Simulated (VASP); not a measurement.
# Cu (Copper) (Fm-3m): heat capacity and expansion from phonons, part 2 of 6

Wanted: volume, bulk modulus and heat capacity of Cu (Copper) against temperature. The start is a cell from a database of measured crystal structures.

VASP 6.6.1; PBEsol; plane waves and PAW (Cu).

So far. Step 3 (Second relaxation): Little changed from the start: no atom moved by 0.005 Å and no cell edge by 0.1 %.

## Step 4: Static energy at fixed volume, volume scale 1

Each volume needs its static energy, with shape and atoms relaxed at that volume.

INCAR

```
SYSTEM = Cu
PREC = Accurate
ENCUT = 400
EDIFF = 1E-08
NELM = 100
ISMEAR = 1
SIGMA = 0.15
LREAL = .FALSE.
ALGO = Normal
GGA = PS
NBANDS = 11
LASPH = .TRUE.
LORBIT = 11
LWAVE = .FALSE.
LCHARG = .FALSE.
KPAR = 12
IBRION = 2
NSW = 30
ISIF = 4
EDIFFG = -0.002
```

POSCAR

```
Cu
1.0
    0.0000000000      1.7820127324      1.7820127324
    1.7820127324      0.0000000000      1.7820127324
    1.7820127324      1.7820127324      0.0000000000
Cu
1
Direct
    0.0000000000      0.0000000000      0.0000000000
```

KPOINTS

```
Automatic mesh
0
Gamma
16 16 16
0 0 0
```

Potentials, in the order of the species: Cu (PBE family, release 64).

Run with:

```bash
> mpirun -np 12 vasp_std
```

Log:

```text
[... set-up lines as in an earlier step ...]
 entering main loop
       N       E                     dE             d eps       ncg     rms          rms(c)
DAV:   1     0.350586301410E+02    0.35059E+02   -0.46996E+03  3482   0.139E+03
DAV:   2    -0.457789661494E+01   -0.39637E+02   -0.36927E+02  3268   0.184E+02
DAV:   3    -0.539929441328E+01   -0.82140E+00   -0.81871E+00  3642   0.337E+01
DAV:   4    -0.540423006890E+01   -0.49357E-02   -0.49352E-02  3531   0.225E+00
DAV:   5    -0.540428243094E+01   -0.52362E-04   -0.52362E-04  3669   0.233E-01    0.841E+00
DAV:   6    -0.473795333521E+01    0.66633E+00   -0.17699E+01  3690   0.848E+01    0.413E+00
DAV:   7    -0.432344474404E+01    0.41451E+00   -0.26644E+00  3676   0.327E+01    0.586E-01
DAV:   8    -0.431071349326E+01    0.12731E-01   -0.55282E-03  3651   0.120E+00    0.324E-01
DAV:   9    -0.430881090122E+01    0.19026E-02   -0.10760E-02  3736   0.188E+00    0.250E-02
DAV:  10    -0.430881684446E+01   -0.59432E-05   -0.40773E-05  4564   0.111E-01    0.616E-03
DAV:  11    -0.430881776064E+01   -0.91618E-06   -0.68976E-07  3821   0.164E-02    0.321E-04
DAV:  12    -0.430881776150E+01   -0.86061E-09   -0.85205E-09  2441   0.153E-03
   1 F= -.43088178E+01 E0= -.43088314E+01  d E =-.430882E+01
 curvature:   0.00 expect dE= 0.000E+00 dE for cont linesearch  0.000E+00
 trial: gam= 0.00000 g(F)=  0.199E-62 g(S)=  0.110E-34 ort = 0.000E+00 (trialstep = 0.100E+01)
 search vector abs. value=  0.100E-09
 reached required accuracy - stopping structural energy minimisation
```

Wall time 1.6 s (12 MPI ranks of Intel Xeon 6975P-C (Granite Rapids), shared host); peak memory 1.3 GiB.

OUTCAR, selected parts (step 4):

```text
  LATTYP: Found a face centered cubic cell.
 ALAT       =     3.5640254648

The static configuration has the point symmetry O_h .

 Found    145 irreducible k-points:

   NELECT =      11.0000    total number of electrons

 E-fermi :   7.8955

 k-point     1 :       0.0000    0.0000    0.0000
  band No.  band energies     occupation
    ...
      2       4.7846      2.00000
      3       4.7846      2.00000
      4       4.7846      2.00000
      5       5.6733      2.00000
      6       5.6733      2.00000
      7      30.8619      0.00000
      8      33.8062      0.00000
      9      33.8062      0.00000
     10      33.8062      0.00000
     11      36.3254      0.00000

 k-point     2 :       0.0625    0.0000    0.0000
  band No.  band energies     occupation
    ...
      2       4.7518      2.00000
      3       4.8133      2.00000
      4       4.8133      2.00000
      5       5.6618      2.00000
      6       5.6618      2.00000
      7      30.0585      0.00000
      8      32.1975      0.00000
      9      33.3562      0.00000
     10      33.3563      0.00000
     11      36.9751      0.00000

  Total       -0.0034620     -0.0034620     -0.0034620      0.0000000     -0.0000000      0.0000000
  in kB       -0.4900916     -0.4900916     -0.4900916      0.0000000     -0.0000000      0.0000000
  external PRESSURE =      -0.4900916 kB  Pullay stress =       0.0000000 kB

  energy-cutoff  :      400.00
  volume of cell :       11.32
      direct lattice vectors                 reciprocal lattice vectors
     0.000000000  1.782012732  1.782012732    -0.280581609  0.280581609  0.280581609
     1.782012732  0.000000000  1.782012732     0.280581609 -0.280581609  0.280581609
     1.782012732  1.782012732  0.000000000     0.280581609  0.280581609 -0.280581609

 POSITION                                       TOTAL-FORCE (eV/Angst)
 -----------------------------------------------------------------------------------
      0.00000      0.00000      0.00000        -0.000000     -0.000000     -0.000000
 -----------------------------------------------------------------------------------
    total drift:                                0.000000      0.000000      0.000000

  FREE ENERGIE OF THE ION-ELECTRON SYSTEM (eV)
  ---------------------------------------------------
  free  energy   TOTEN  =        -4.3088177615 eV

  energy  without entropy=       -4.3088588162  energy(sigma->0) =       -4.30883145

[... 8 parts as in an earlier step ...]

[... 5 further parts left out ...]
```

CONTCAR:

```
Cu
   1.00000000000000
     0.0000000000000000    1.7820127323999999    1.7820127323999999
     1.7820127323999999    0.0000000000000000    1.7820127323999999
     1.7820127323999999    1.7820127323999999    0.0000000000000000
  Cu
     1
Direct
     0.0000000000000000    0.0000000000000000    0.0000000000000000
```

Little changed from the start: no atom moved by 0.005 Å and no cell edge by 0.1 %.

This step gave:

| Property | Result |
| --- | --- |
| SCF cycles | 12 |
| pressure | -0.04901 GPa |

## Step 5: Force constants in the supercell, volume scale 1

System of this step: Cu (Copper). The cell holds 64 atoms: 64 Cu. Cell: a = 10.081 Å, b = 10.081 Å, c = 10.081 Å, α = 60.0°, β = 60.0°, γ = 60.0°. It derives from Cu (Copper), repeated 4×4×4.

Small displacements in a supercell give the force constants. They are interpolated to a mesh of wave vectors without the zone centre, which gives the lowest and highest frequency on that mesh and the vibrational free energy at this volume. The dipole term, which lifts longitudinal modes in polar crystals, is left out.

INCAR

```
SYSTEM = Cu
PREC = Accurate
ENCUT = 400
EDIFF = 1E-07
NELM = 100
ISMEAR = 1
SIGMA = 0.15
LREAL = Auto
ALGO = Normal
GGA = PS
LASPH = .TRUE.
LWAVE = .FALSE.
LCHARG = .FALSE.
KPAR = 12
IBRION = 6
NSW = 1
NFREE = 2
POTIM = 0.015
ISIF = 0
ADDGRID = .TRUE.
```

POSCAR

```
Cu
1.0
    0.0000000000      7.1280509296      7.1280509296
    7.1280509296      0.0000000000      7.1280509296
    7.1280509296      7.1280509296      0.0000000000
Cu
64
Direct
    0.0000000000      0.0000000000      0.0000000000
    0.0000000000      0.0000000000      0.2500000000
    0.0000000000      0.0000000000      0.5000000000
    0.0000000000      0.0000000000      0.7500000000
    0.0000000000      0.2500000000      0.0000000000
    0.0000000000      0.2500000000      0.2500000000
    0.0000000000      0.2500000000      0.5000000000
    0.0000000000      0.2500000000      0.7500000000
    0.0000000000      0.5000000000      0.0000000000
    0.0000000000      0.5000000000      0.2500000000
    0.0000000000      0.5000000000      0.5000000000
    0.0000000000      0.5000000000      0.7500000000
    0.0000000000      0.7500000000      0.0000000000
    0.0000000000      0.7500000000      0.2500000000
    0.0000000000      0.7500000000      0.5000000000
    0.0000000000      0.7500000000      0.7500000000
    0.2500000000      0.0000000000      0.0000000000
    0.2500000000      0.0000000000      0.2500000000
    0.2500000000      0.0000000000      0.5000000000
    0.2500000000      0.0000000000      0.7500000000
    0.2500000000      0.2500000000      0.0000000000
    0.2500000000      0.2500000000      0.2500000000
    0.2500000000      0.2500000000      0.5000000000
    0.2500000000      0.2500000000      0.7500000000
    0.2500000000      0.5000000000      0.0000000000
    0.2500000000      0.5000000000      0.2500000000
    0.2500000000      0.5000000000      0.5000000000
    0.2500000000      0.5000000000      0.7500000000
    0.2500000000      0.7500000000      0.0000000000
    0.2500000000      0.7500000000      0.2500000000
    0.2500000000      0.7500000000      0.5000000000
    0.2500000000      0.7500000000      0.7500000000
    0.5000000000      0.0000000000      0.0000000000
    0.5000000000      0.0000000000      0.2500000000
    0.5000000000      0.0000000000      0.5000000000
    0.5000000000      0.0000000000      0.7500000000
    0.5000000000      0.2500000000      0.0000000000
    0.5000000000      0.2500000000      0.2500000000
    0.5000000000      0.2500000000      0.5000000000
    0.5000000000      0.2500000000      0.7500000000
    0.5000000000      0.5000000000      0.0000000000
    0.5000000000      0.5000000000      0.2500000000
    0.5000000000      0.5000000000      0.5000000000
    0.5000000000      0.5000000000      0.7500000000
    0.5000000000      0.7500000000      0.0000000000
    0.5000000000      0.7500000000      0.2500000000
    0.5000000000      0.7500000000      0.5000000000
    0.5000000000      0.7500000000      0.7500000000
    0.7500000000      0.0000000000      0.0000000000
    0.7500000000      0.0000000000      0.2500000000
    0.7500000000      0.0000000000      0.5000000000
    0.7500000000      0.0000000000      0.7500000000
    0.7500000000      0.2500000000      0.0000000000
    0.7500000000      0.2500000000      0.2500000000
    0.7500000000      0.2500000000      0.5000000000
    0.7500000000      0.2500000000      0.7500000000
    0.7500000000      0.5000000000      0.0000000000
    0.7500000000      0.5000000000      0.2500000000
    0.7500000000      0.5000000000      0.5000000000
    0.7500000000      0.5000000000      0.7500000000
    0.7500000000      0.7500000000      0.0000000000
    0.7500000000      0.7500000000      0.2500000000
    0.7500000000      0.7500000000      0.5000000000
    0.7500000000      0.7500000000      0.7500000000
```

KPOINTS

```
Automatic mesh
0
Gamma
4 4 4
0 0 0
```

Run with:

```bash
> mpirun -np 12 vasp_std
```

Log:

```text
[banner, memory and clock lines left out]
running   12 mpi-ranks, on    1 nodes
 distrk:  each k-point on    1 cores,   12 groups
 distr:  one band on    1 cores,    1 groups

 POSCAR found type information on POSCAR Cu
 POSCAR found :  1 types and      64 ions
 [... a notice as in an earlier step ...]

 [... a notice as in an earlier step ...]

 LDA part: xc-table for (Slater+PW92), standard interpolation
 POSCAR, INCAR and KPOINTS ok, starting setup
 FFT: planning ... GRIDC
 FFT: planning ... GRID_SOFT
 FFT: planning ... GRID
 WAVECAR not read
 entering main loop
       N       E                     dE             d eps       ncg     rms          rms(c)
DAV:   1     0.750125307599E+04    0.75013E+04   -0.22407E+05  6752   0.250E+03
DAV:   2     0.120551649859E+04   -0.62957E+04   -0.60863E+04  6752   0.598E+02
DAV:   3    -0.208158814170E+03   -0.14137E+04   -0.13170E+04  6752   0.291E+02
DAV:   4    -0.342226004052E+03   -0.13407E+03   -0.12459E+03  7088   0.119E+02
DAV:   5    -0.345806416575E+03   -0.35804E+01   -0.35601E+01  7440   0.239E+01    0.672E+01
DAV:   6    -0.299307474999E+03    0.46499E+02   -0.70601E+02  7432   0.140E+02    0.317E+01
DAV:   7    -0.276402231070E+03    0.22905E+02   -0.12229E+02  7608   0.576E+01    0.331E+00
DAV:   8    -0.276044655873E+03    0.35758E+00   -0.37668E+00  7792   0.672E+00    0.372E+00
DAV:   9    -0.275802757933E+03    0.24190E+00   -0.68750E-01  7168   0.436E+00    0.141E-01
DAV:  10    -0.275805336694E+03   -0.25788E-02   -0.38560E-02  7744   0.545E-01    0.665E-02
DAV:  11    -0.275805391536E+03   -0.54843E-04   -0.63933E-04  9016   0.609E-02    0.272E-02
DAV:  12    -0.275805420892E+03   -0.29356E-04   -0.43087E-05  9352   0.265E-02    0.815E-03
DAV:  13    -0.275805422539E+03   -0.16472E-05   -0.39253E-06  7736   0.937E-03    0.180E-03
DAV:  14    -0.275805421804E+03    0.73473E-06   -0.17325E-07  4888   0.119E-03    0.968E-04
DAV:  15    -0.275805421485E+03    0.31984E-06   -0.52814E-08  3680   0.112E-03    0.310E-05
DAV:  16    -0.275805421442E+03    0.42302E-07   -0.15433E-08  3648   0.271E-04
   1 F= -.27580542E+03 E0= -.27580630E+03  d E =0.262826E-02
 Found     1 degrees of freedom:
 Finite differences POTIM= 0.01500 DOF=   1
 bond charge predicted
       N       E                     dE             d eps       ncg     rms          rms(c)
DAV:   1    -0.275802583927E+03    0.28376E-02   -0.12726E+00 11232   0.180E+00    0.737E-02
DAV:   2    -0.275804706811E+03   -0.21229E-02   -0.22175E-02 16568   0.510E-01    0.924E-02
DAV:   3    -0.275804673599E+03    0.33212E-04   -0.64905E-04 11720   0.228E-01    0.661E-02
DAV:   4    -0.275804632078E+03    0.41521E-04   -0.10250E-04 12848   0.831E-02    0.554E-02
DAV:   5    -0.275804566642E+03    0.65436E-04   -0.20380E-04 19592   0.112E-01    0.265E-02
DAV:   6    -0.275804557886E+03    0.87557E-05   -0.34794E-05 12104   0.112E-01    0.110E-02
DAV:   7    -0.275804556476E+03    0.14106E-05   -0.11171E-05 14056   0.274E-02    0.480E-03
DAV:   8    -0.275804556429E+03    0.46566E-07   -0.33217E-06 12192   0.141E-02    0.313E-03
DAV:   9    -0.275804556349E+03    0.80574E-07   -0.10743E-06 13624   0.826E-03    0.120E-03
DAV:  10    -0.275804556304E+03    0.44281E-07   -0.13023E-07  6420   0.439E-03
   2 F= -.27580456E+03 E0= -.27580543E+03  d E =0.262923E-02
 Finite differences progress:
  Degree of freedom:   1/  1
  Displacement:        1/  2
  Total:               1/  2
 bond charge predicted
       N       E                     dE             d eps       ncg     rms          rms(c)
DAV:   1    -0.275797349098E+03    0.72073E-02   -0.44350E+00 11214   0.331E+00    0.153E-01
DAV:   2    -0.275805159049E+03   -0.78100E-02   -0.82315E-02 16656   0.101E+00    0.199E-01
DAV:   3    -0.275804991816E+03    0.16723E-03   -0.33230E-03 11674   0.541E-01    0.130E-01
DAV:   4    -0.275804806375E+03    0.18544E-03   -0.56825E-04 12560   0.158E-01    0.102E-01
DAV:   5    -0.275804595211E+03    0.21116E-03   -0.78632E-04 19856   0.260E-01    0.527E-02
DAV:   6    -0.275804558604E+03    0.36607E-04   -0.15740E-04 12216   0.233E-01    0.150E-02
DAV:   7    -0.275804557461E+03    0.11423E-05   -0.40760E-05 13920   0.379E-02    0.972E-03
DAV:   8    -0.275804556924E+03    0.53707E-06   -0.97469E-06 11816   0.296E-02    0.629E-03
DAV:   9    -0.275804556420E+03    0.50427E-06   -0.45115E-06 18936   0.156E-02    0.222E-03
DAV:  10    -0.275804556311E+03    0.10921E-06   -0.53507E-07 11578   0.788E-03    0.130E-03
DAV:  11    -0.275804556294E+03    0.17069E-07   -0.34960E-07  9398   0.638E-03
   3 F= -.27580456E+03 E0= -.27580543E+03  d E =0.262922E-02
 Finite differences progress:
  Degree of freedom:   1/  1
  Displacement:        2/  2
  Total:               2/  2
```

The job ended after 31 min (12 MPI ranks; peak memory 38 GiB).

(Part 2 of 6 ends here.)

[Lines on the potential files, build, host, timing and source positions are cut from VASP's logs without a mark.]

[Logs are printed without paths, hosts, clocks, repeated set-up lines and the standing remarks that a program may print on its own settings, such as how far it seeks lower states.]

[Hosts, paths, dates, database ids (printed as entryN), source tags and the programs' standing remarks are cut or masked in the printed files.]

[In band tables of VASP the shares of atoms and orbitals are scaled to a sum of 1 inside the atoms' spheres.]
